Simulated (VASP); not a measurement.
A run of VASP 6.6.1 is set up as follows.

The input INCAR:

```
SYSTEM = InAu4
  PREC = Accurate
  ENCUT = 520
  EDIFF = 1E-7
  ISMEAR = -1
  SIGMA = 0.1
  LREAL = Auto
  LASPH = .True.
  NELM = 100
  ALGO = Fast
  ISIF = 2
  LWAVE = .False.
  LCHARG = .False.
  GGA = PE
  NBANDS = 98
```

KPOINTS

```
Automatic mesh
0
Gamma
  3 2 3
  0 0 0
```

Contents of POSCAR:

```
InAu4
1.0
    5.8804170000      0.0000000000      0.0000000000
    0.0000000000      9.5185740000      0.0000000000
    0.0000000000      0.0000000000      5.1824680000
Au In
12 3
Direct
   -0.0831495453      0.2120913280      0.6438115971
    0.4578909965      0.0627849298      0.4317772922
    0.1638298781     -0.0252273082      0.8288686008
    0.6551736042     -0.0019817044      0.9082747834
    0.6659174001      0.2662909381      0.1314277290
    0.1573788049      0.2551713103      0.1554051081
    0.0634249238      0.6605352861      0.5048241494
    0.6249492170      0.5396080337      0.3047314523
    0.2383541847      0.5339635958      0.9971123797
    0.8027764017      0.4760564975      0.7924560267
    0.8907975404      0.7426964375      0.0157656545
    0.3806463045      0.8029757399      0.1971828866
   -0.0463836153     -0.0260421361      0.3425167314
    0.3860656481      0.3296383471      0.6476286974
    0.5136952022      0.7328196429      0.6875577428
```

Potentials or basis: VASP PAW PBE potentials, release 64 (Au, In_d).

The run is started by

```sh
$ cat potpaw_PBE.64/Au/POTCAR potpaw_PBE.64/In_d/POTCAR > POTCAR
$ mpirun -np 1 vasp_std > vasp.out
```

Q: What does it give for the pressure?

A: 3.0 GPa.

Q: What does it give for the largest force?

A: 0.063 eV/Å.

Forces on the atoms (eV/Å):
```
Au   0.001  0.007 -0.014
Au   0.017  0.026  0.004
Au  -0.003 -0.005  0.006
Au  -0.001 -0.034  0.014
Au   0.012  0.021  0.028
Au   0.010 -0.017  0.005
Au   0.005 -0.047  0.004
Au   0.016  0.026 -0.018
Au  -0.040  0.033  0.035
Au  -0.010  0.043 -0.004
Au   0.022 -0.017 -0.022
Au  -0.011 -0.024 -0.009
In   0.003 -0.021 -0.017
In  -0.019  0.018 -0.040
In  -0.002 -0.010  0.028
```

Caveat: the k mesh is coarse (spacing up to 0.40 Å⁻¹), so the values aren't converged. The run has no spin-orbit coupling, so splittings on Au are missing.

The PBE single point behind this (15 atoms in its input) took 5.9 min of wall time on one MPI rank of Intel Xeon 6975P-C (Granite Rapids). The host was shared, so the time is rough.
